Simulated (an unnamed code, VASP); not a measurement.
# ZnS (Wurtzite-2H): VASP beside the unnamed code

One calculation is typed for both programs; each brings its own data sets. How far apart do they land? Of the first pair: The structure shown is the start of the unnamed-code relaxation below; VASP solves that cell, so the two are compared at the walk's first step.

Method: plane waves, with VASP 6.6.1 beside it; LDA, in the unnamed code.

**1. Starting point**

It takes space group P6_3mc (No. 186, hexagonal). Conventional cell: a = 3.712 Å, b = 3.712 Å, c = 6.389 Å, α = 90.00°, β = 90.00°, γ = 120.00°. Nearest to S lie 4 Zn at 2.30 to 2.35 Å. Nearest to Zn lie 4 S at 2.30 to 2.35 Å. Farther neighbours and most contacts between anions are not listed.

Structure file:

```cif
data_structure
_symmetry_space_group_name_H-M 'P 1'
_symmetry_Int_Tables_number 1
_cell_length_a 3.7116
_cell_length_b 3.7116
_cell_length_c 6.3886
_cell_angle_alpha 90.000
_cell_angle_beta 90.000
_cell_angle_gamma 120.000
_cell_volume 76.22
loop_
_atom_site_label
_atom_site_type_symbol
_atom_site_fract_x
_atom_site_fract_y
_atom_site_fract_z
_atom_site_occupancy
S1 S 0.33333 0.66667 0.37631 1
S2 S 0.66667 0.33333 0.87631 1
Zn3 Zn 0.33333 0.66667 0.00869 1
Zn4 Zn 0.66667 0.33333 0.50869 1
```

**2. The unnamed code: relaxation, LDA**

The unnamed code runs on its PAW soft_1 files.

The two programs are compared at the cell with which this relaxation starts, whose forces are those of its first step.

input.yaml reads:

```yaml
crystal:
  lattice:
    - [3.7116182767, 0.0, 0.0]
    - [-1.8558091384, 3.2143557168, 0.0]
    - [0.0, 0.0, 6.388558849]
  atoms:
    - { symbol: S, position: [0.333333334, 0.666666666, 0.3763091216] }
    - { symbol: S, position: [0.666666666, 0.333333334, 0.8763091216] }
    - { symbol: Zn, position: [0.333333333, 0.666666667, 0.0086908784] }
    - { symbol: Zn, position: [0.666666667, 0.333333333, 0.5086908784] }
kpoints:
  mp_grid: { grid: [12, 12, 8] }
hamiltonian:
  xc: lda
  pseudopotentials: { kind: paw, paw: { folder: soft_1 }, xc_functional: pbe }
scf:
  occupations: { method: fixed }
output:
  forces: true
  stress: true
  eigenvalues: true
relax:
  adjacent_minimum: "off"
  f_tol: 0.001
  max_steps: 60
  cell: { stress_tol: 0.01, fix: [c, angles] }
```

The run is started by

```sh
$ dft run input.yaml --threads 4 --pin off --max-ram 16384MiB --backend cpu --events-out ev --progress --plain --runs-dir out
```

Numbers of over 12 decimals in the logs are rounded to 6 here.

What it wrote:

```text
Warning: crystal.symmetry: narrowed to the stabiliser of the fixed cell quantities (relax.cell.fix) — unitary ops 12 → 4. The narrowing is safe, since a smaller group never makes results wrong: the run goes on under it, on as many k-points as the starting group would need, or more. Excluded: 8 operations that would move a fixed cell quantity at a test strain (relax.cell.fix fixes c, alpha, beta, gamma). The cell can leave their symmetry as it relaxes.
Engine: dft, aarch64-unknown-linux-gnu
Pseudopotentials: kind: paw
Pseudopotential: S, paw, valence charge 6, recommended cutoff 420 eV (normal), soft_1/S.paw
Pseudopotential: Zn, paw, valence charge 12, recommended cutoff 420 eV (normal), soft_1/Zn.paw
Functional definition: SPW92
  exchange = slater_x
  correlation = pw_c
Crystal: 4 atoms, lattice volume = 76.218 Å³
Basis set: ecut = 420 eV, 1485 PW (Γ)
Bands: 22, of which v1, the nominal top of the filled ones, is band 18 counted from 1 (17 counted from 0)
Symmetry: 4 space group operations
k-points: 215 of 1152 (time reversal used)
Non-local potential: S, projectors of the file, l = 0: 2, l = 1: 2, l = 2: 1
Non-local potential: Zn, projectors of the file, l = 0: 2, l = 1: 2, l = 2: 3, l = 3: 1
PAW form: soft (Blöchl's): semilocal exchange-correlation on the pseudo side does not see the compensation charge
PAW frozen core: S, regenerated for the run's functional, and the local potential with it (the file was generated under x = pbe(κ = 0.804, μ = 0.219515), c = pbe(β = 0.066725))
PAW frozen core: Zn, regenerated for the run's functional, and the local potential with it (the file was generated under x = pbe(κ = 0.804, μ = 0.219515), c = pbe(β = 0.066725))
PAW one-centre angular grid: S, 110 points (default); XC on 64 Gauss nodes
PAW one-centre angular grid: Zn, 590 points (default); XC on 64 Gauss nodes
Initial density: superposition of atomic densities (chi_scale 0.1, normalization cell, long waves kept (reshape's long-wave potential 0.00 eV rms))
Initial wavefunctions: pseudopotential atomic-orbital guess
Functional: x = slater, c = lda
SCF iter   1: F=—  HF=-8235.032264 eV  |F-HF|=—  |Δ(HF+E_count)|=         —  Δρ=3.82e-2  dr2=6.83e-1  ethr=3.10e-3  ⟨swp⟩=5.1  Hψ=23342  notcnv=0  defer=400
preconditioner: auto → Resta (q_TF=auto, 2.408 Å⁻¹)  ε∞=6.3  [insulator: Δε(μ)=2.155 eV  Ē_g=11.066 eV  n_scr=22 (ndim 8)  ℏωp=25.5 eV  f_vac=0.002  ε∞_Penn≈6.3]
SCF iter   2: F=—  HF=-8234.869614 eV  |F-HF|=—  |Δ(HF+E_count)|=   1.63e-1  Δρ=1.54e-2  dr2=1.46e-1  ethr=1.90e-3  ⟨swp⟩=2.0  Hψ=9808  notcnv=0  defer=417
SCF iter   3: F=—  HF=-8234.836095 eV  |F-HF|=—  |Δ(HF+E_count)|=   3.35e-2  Δρ=9.84e-3  dr2=5.03e-2  ethr=4.06e-4  ⟨swp⟩=2.0  Hψ=8607  notcnv=0  defer=425
SCF iter   4: F=—  HF=-8234.821094 eV  |F-HF|=—  |Δ(HF+E_count)|=   1.50e-2  Δρ=3.00e-3  dr2=4.36e-3  ethr=1.40e-4  ⟨swp⟩=2.0  Hψ=10323  notcnv=0  defer=427
SCF iter   5: F=—  HF=-8234.821267 eV  |F-HF|=—  |Δ(HF+E_count)|=   1.73e-4  Δρ=4.53e-4  dr2=1.85e-4  ethr=1.21e-5  ⟨swp⟩=2.5  Hψ=8210  notcnv=0  defer=427
SCF iter   6: F=—  HF=-8234.821327 eV  |F-HF|=—  |Δ(HF+E_count)|=   6.08e-5  Δρ=2.37e-4  dr2=3.91e-5  ethr=5.15e-7  ⟨swp⟩=2.7  Hψ=8533  notcnv=0  defer=398
SCF iter   7: F=—  HF=-8234.821339 eV  |F-HF|=—  |Δ(HF+E_count)|=   1.15e-5  Δρ=5.38e-5  dr2=9.12e-7  ethr=1.09e-7  ⟨swp⟩=2.2  Hψ=8479  notcnv=0  defer=4
SCF iter   8: F=—  HF=-8234.821340 eV  |F-HF|=—  |Δ(HF+E_count)|=   1.36e-6  Δρ=1.67e-5  dr2=1.18e-7  ethr=2.78e-10  ⟨swp⟩=8.4  Hψ=29553  notcnv=0
SCF iter   9: F=-8234.821340 eV  HF=-8234.821340 eV  |F-HF|=4.89e-10  |Δ(HF+E_count)|=   1.69e-8  Δρ=1.51e-6  dr2=2.09e-9  ethr=2.78e-10  ⟨swp⟩=5.0  Hψ=19294  notcnv=0
SCF 1 converged in 9 iterations: F = -8234.821340 eV  dr2 = 2.09e-9
  greatest PAW one-centre occupation: 0.983 electrons in one spin orbital (limit 2), on the Zn atom at site 3 (counted from 0), in its partial waves of l = 2
relax step   1: F+E_penalty+E_count = -8234.82134031 eV  Δ(F+E_penalty+E_count) = +0.000e0 eV  max|allowed force component| = 4.284e-2 eV/Å  Δτ_max = 0.0000 Å  P = -2.100 GPa  Ω = 76.218 Å³  fix = [c, alpha, beta, gamma]  reactions: c -5.746 GPa; gamma -0.000 GPa/rad  (9 SCF iters, dr2 threshold 1.00e-7 eV, accepted)
[...]
relax step   2: F+E_penalty+E_count = -8234.82192508 eV  Δ(F+E_penalty+E_count) = -5.848e-4 eV  max|allowed force component| = 3.172e-2 eV/Å  Δτ_max = 0.0020 Å  P = -1.912 GPa  Ω = 76.015 Å³  energy of the carried Pulay correction = +7.449e-5 eV  fix = [c, alpha, beta, gamma]  reactions: c -5.620 GPa; gamma +0.000 GPa/rad  (5 SCF iters, dr2 threshold 1.92e-7 eV, accepted)
[...]
relax step   3: F+E_penalty+E_count = -8234.82220720 eV  Δ(F+E_penalty+E_count) = -2.821e-4 eV  max|allowed force component| = 6.928e-3 eV/Å  Δτ_max = 0.0029 Å  P = -1.794 GPa  Ω = 75.869 Å³  energy of the carried Pulay correction = +1.278e-4 eV  fix = [c, alpha, beta, gamma]  reactions: c -5.476 GPa; gamma +0.000 GPa/rad  (5 SCF iters, dr2 threshold 6.29e-8 eV, accepted)
[...]
relax step   4: F+E_penalty+E_count = -8234.82220968 eV  Δ(F+E_penalty+E_count) = -2.485e-6 eV  max|allowed force component| = 8.263e-6 eV/Å  Δτ_max = 0.0005 Å  P = -1.821 GPa  Ω = 75.889 Å³  energy of the carried Pulay correction = +1.203e-4 eV  fix = [c, alpha, beta, gamma]  reactions: c -5.464 GPa; gamma +0.000 GPa/rad  (5 SCF iters, dr2 threshold 5.48e-9 eV, accepted)
[...]
relax step   5: F+E_penalty+E_count = -8234.82208142 eV  Δ(F+E_penalty+E_count) = +1.283e-4 eV  max|allowed force component| = 1.395e-5 eV/Å  Δτ_max = 0.0000 Å  P = -1.821 GPa  Ω = 75.889 Å³  fix = [c, alpha, beta, gamma]  reactions: c -5.464 GPa; gamma +0.000 GPa/rad  stress off target by 3.43e-4 GPa on what of the cell is left free  SCF on the basis re-selected at this cell (its energy is not comparable with the rows above)  (7 SCF iters)
basis re-selected at this cell: Δ(F+E_penalty+E_count) = +1.283e-4 eV, ΔP = +0.000 GPa vs the last step (what re-selecting the basis moved, of the pressure what is left beyond the Pulay correction that the steps carried, after the strain that the cell walked since its last selection, with what the two solves' SCF thresholds leave and, on support functions, any second-order correction that the steps lacked; it is no m [...]
SCF converged after 7 iterations
Free energy (F): -8234.822081 eV
Harris-Foulkes:  -8234.822081 eV  (|F-HF|=0.00e0)
Internal energy: -8234.822081 eV  (E = F + TS)
E sigma→0 (E₀):  -8234.822081 eV
Fermi energy:    6.124472 eV
--- Per-component energies (eV) ---
  E_band       = 9.585688
  E_kinetic    = 510.143028
  E_local      = -4496.412459  (includes V_loc(G=0)·N_el)
  E_nonlocal   = 1715.154135
  E_hartree    = 1708.049544
  E_xc         = -332.960036
  E_vxc        = -270.525424  (∫ρ·V_xc dr)
  E_paw        = -4803.970303  (= ΣΔE_a)
  E_vpaw       = -864.872153  (= ΣTr[D̂ρ^β])
  E_aug_tail   = -0.000550  (compensation charges beyond the density's cutoff)
  E_ewald      = -2538.246124
  E_core_change = 3.420682  (= ΣΔE_core)
  E_smearing   = -0.000000  (= −TS)
  E_closure    = 0.000000  (closes the sum)
  Σ components = -8234.822081   (vs F -8234.822081, Δ=0.00e0)
--- Forces (eV/Å), atoms counted from 1 ---
  atom   1  S      0.00000002    -0.00000001    -0.00001396
  atom   2  S     -0.00000002     0.00000001    -0.00001396
  atom   3  Zn     0.00000001    -0.00000001     0.00001393
  atom   4  Zn    -0.00000001     0.00000001     0.00001393
  max |Σ_I F_I| component: 5.01e-8 eV/Å
--- Stress (GPa, compression-positive) ---
        0.000343      -0.000000       0.000000
       -0.000000       0.000343      -0.000000
        0.000000      -0.000000      -5.463821
  P = ⅓ Tr σ = -1.8210 GPa (-18.210 kbar)
--- Band table (eV; the first three rows and the last of 215) ---
  k-point 0: bands = [... 14 lower, 5.2647, 5.7423, 6.1245, 6.1245, 8.0086, 9.4357, 11.9989, 12.3968]
  k-point 1: bands = [... 14 lower, 5.2946, 5.3467, 6.0882, 6.0882, 8.3730, 9.4646, 11.9325, 12.4229]
  k-point 2: bands = [... 14 lower, 5.3805, 5.3805, 5.9868, 5.9868, 9.0446, 9.5459, 11.8327, 12.5060]
  k-point 214: bands = [... 14 lower, 4.0871, 4.0871, 4.4363, 4.4363, 9.2136, 9.2136, 11.0647, 11.0647]
--- Relaxed structure (4 steps of the walk, 4 accepted, 1 SCFs on fresh bases) ---
  F+E_penalty+E_count = -8234.82208142 eV   max|allowed force component| = 1.395e-5 eV/Å   (the final SCF, on the basis selected at the relaxed cell)
  cell:  # Å, volume = 75.8894 Å³
    - [3.703598, 2.8805201090608095e-11, 0]
    - [-1.851799, 3.207410, 0]
    - [0, 0, 6.388558849]
  atoms:
    - { symbol: S, position: [0.333333, 0.666667, 0.375468] }
    - { symbol: S, position: [0.666667, 0.333333, 0.875468] }
    - { symbol: Zn, position: [0.333333, 0.666667, 0.00953195] }
    - { symbol: Zn, position: [0.666667, 0.333333, 0.509532] }
```

It took 51 s on 4 threads of Arm Neoverse V2, shared host; peak memory 0.65 GiB.

In the SCF lines HF is the Harris–Foulkes energy and dr2 the Hartree energy of the density residual, in eV; the loop may stop once dr2 is under the threshold and the program's other checks hold. Hψ counts applications of the Hamiltonian.

**3. VASP: single point, LDA, start cell, pair 1**

The same cell, functional (in two slightly different forms) and mesh now go to VASP, with its own data sets.

Lines of VASP's logs that name or quote its potential files are left out.

INCAR reads:

```
SYSTEM = ZnS
PREC = Accurate
ENCUT = 400
EDIFF = 1E-06
NELM = 120
ISMEAR = 0
SIGMA = 0.01
LREAL = .FALSE.
ALGO = Normal
GGA = CA
NBANDS = 24
LORBIT = 11
LWAVE = .FALSE.
LCHARG = .FALSE.
ISIF = 2
LASPH = .TRUE.
GGA_COMPAT = .FALSE.
EFERMI = MIDGAP
```

POSCAR reads:

```
ZnS
1.0
    3.7116180000      0.0000000000      0.0000000000
   -1.8558090000      3.2143560000      0.0000000000
    0.0000000000      0.0000000000      6.3885590000
S Zn
2 2
Direct
    0.3333333333      0.6666666667      0.3763091176
    0.6666666667      0.3333333333      0.8763090393
    0.3333333333      0.6666666667      0.0086908488
    0.6666666667      0.3333333333      0.5086909270
```

KPOINTS reads:

```
Automatic mesh
0
Gamma
12 12 8
0 0 0
```

The projector-augmented-wave data sets are S and Zn (LDA family, release 64).

The run is started by

```sh
$ mpirun -np 1 vasp_std
```

What it wrote:

```text
[banner, memory and clock lines left out]
running    1 mpi-ranks, on    1 nodes
 distrk:  each k-point on    1 cores,    1 groups
 distr:  one band on    1 cores,    1 groups

 POSCAR found type information on POSCAR S Zn
 POSCAR found :  2 types and       4 ions
 LDA part: xc-table for (Slater(with rela. corr.)+CA(PZ))
 , standard interpolation
 POSCAR, INCAR and KPOINTS ok, starting setup
 FFT: planning ... GRIDC
 FFT: planning ... GRID_SOFT
 FFT: planning ... GRID
 WAVECAR not read
 entering main loop
       N       E                     dE             d eps       ncg     rms          rms(c)
DAV:   1     0.208045963006E+03    0.20805E+03   -0.15074E+04  4560   0.154E+03
DAV:   2     0.775307758233E+00   -0.20727E+03   -0.20068E+03  4968   0.325E+02
DAV:   3    -0.168860623384E+02   -0.17661E+02   -0.17568E+02  5576   0.101E+02
DAV:   4    -0.172211777894E+02   -0.33512E+00   -0.33488E+00  5440   0.145E+01
DAV:   5    -0.172277869753E+02   -0.66092E-02   -0.66086E-02  5776   0.193E+00    0.104E+01
DAV:   6    -0.163787191855E+02    0.84907E+00   -0.18762E+00  6600   0.415E+01    0.785E+00
DAV:   7    -0.163760605011E+02    0.26587E-02   -0.15958E+00  5160   0.752E+00    0.317E+00
DAV:   8    -0.163545202128E+02    0.21540E-01   -0.69009E-02  6224   0.253E+00    0.922E-01
DAV:   9    -0.163535465290E+02    0.97368E-03   -0.15830E-02  6384   0.178E+00    0.277E-01
DAV:  10    -0.163535935342E+02   -0.47005E-04   -0.59915E-04  6080   0.301E-01    0.156E-01
DAV:  11    -0.163536139031E+02   -0.20369E-04   -0.73278E-05  5672   0.957E-02    0.927E-02
DAV:  12    -0.163536104137E+02    0.34895E-05   -0.16935E-05  5776   0.639E-02    0.103E-02
DAV:  13    -0.163536104885E+02   -0.74775E-07   -0.83157E-07  3280   0.632E-03
   1 F= -.16353610E+02 E0= -.16353610E+02  d E =0.000000E+00
```

Hardware: 1 MPI rank of Intel Xeon Platinum 8259CL at 2.50GHz (Skylake/Cascade Lake), shared host.

[end of part 1 of 2]

[Lines on the potential files, build, host, timing and source positions are cut from VASP's logs without a mark.]

[Logs are printed without paths, hosts, clocks, repeated set-up lines and the standing remarks that a program may print on its own settings, such as how far it seeks lower states.]

[Hosts, paths, dates, database ids (printed as entryN), source tags and the programs' standing remarks are cut or masked in the printed files.]

[VASP runs that did not converge can be left out without a line of their own.]
